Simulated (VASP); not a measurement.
## SnSe: pressure against volume, fitted and tested on a withheld row

The database entry behind the starting cell differs from later determinations by our own check (an axis about 0.9 % long against later determinations), so it need not match the best structure at ambient conditions.

System: SnSe, 4 Sn and 4 Se in the cell, space group Pnma. From the study “A VASP study of SnSe (PBE): structure first, properties next”.

Method: PBE; plane waves and PAW (Sn_d, Se) (VASP 6.6.1). Settings shared by all rows: PAW datasets (Sn_d, Se), PAW release PBE 64, 3×6×6 k-mesh, ENCUT 400 eV, ISMEAR 0, SIGMA 0.05 eV. Semilocal functionals usually underestimate gaps. The bonds form layers, and without a dispersion term the spacing between them, and what depends on it, is unreliable. No search among competing phases was made, and a listed structure need not be the one stable at ambient conditions. All values are for a static lattice at zero temperature.

Each row is one run; the cell is scaled evenly and the fractional positions agree within 0.0002.

Results; the value marked ? is withheld:

| volume (Å³/atom) | pressure (GPa) |
| --- | --- |
| 26.564 | ? |
| 27.129 | 2.057 |
| 27.694 | 0.958 |
| 28.26 | -0.029 |
| 28.825 | -0.904 |
| 29.39 | -1.700 |
| 29.955 | -2.414 |

Q: What pressure should the row at volume = 26.564 Å³/atom hold? Fit a suitable law to the other rows.

**Law.** The bulk modulus is B = −dP/d ln V, and it changes with volume, so the pressure is fitted as a parabola in u = ln(V/28.26). In symbols, P = c0 + c1 u + c2 u², with pressure in GPa.

**Fit.** Least squares on 6 rows gives c0 = -0.02363, c1 = -46.7709 and c2 = 99.6254.

| volume (Å³/atom) | u | computed | fit | computed − fit |
| --- | --- | --- | --- | --- |
| 27.129 | -0.040844 | 2.057 | 2.0529 | 0.0041 |
| 27.694 | -0.020232 | 0.958 | 0.9634 | -0.0054 |
| 28.26 | 0 | -0.029 | -0.0236 | -0.0054 |
| 28.825 | 0.019796 | -0.904 | -0.9105 | 0.0065 |
| 29.39 | 0.039207 | -1.700 | -1.7042 | 0.0042 |
| 29.955 | 0.058249 | -2.414 | -2.4100 | -0.0040 |

At V = 28.26, where u = 0, the slope gives B = −dP/d ln V = 46.8 GPa. The fit crosses zero pressure at u = -5.1e-4, V = 28.25 Å³/atom.

Shape and fractional positions are held, so this modulus can lie above that of a cell free to relax.

**Prediction.** At volume = 26.564 Å³/atom, u = -0.06189, so the law predicts 3.2527 GPa. The computed value is 3.282 GPa, 0.0293 above the prediction (0.9 % of it). The row lies beyond the fitted rows, so this is an extrapolation. The miss is 5.9 times the rms residual of the fit, 0.0050.

Wall times in the study that this comes from, which may hold more runs than are used here (VASP, SCF, PBE, SnSe, 8 atoms, k-mesh 3×6×6, cutoff 400 eV): 7 runs, 67 to 83 s each, on 4 MPI ranks of AMD EPYC 7R43 (Zen 3), shared host.

[Hosts, paths, dates, database ids (printed as entryN), source tags and the programs' standing remarks are cut or masked in the printed files.]

[A measured line is paired with the nearest computed mode of its activity, which favours agreement.]

[In band tables of VASP the shares of atoms and orbitals are scaled to a sum of 1 inside the atoms' spheres.]
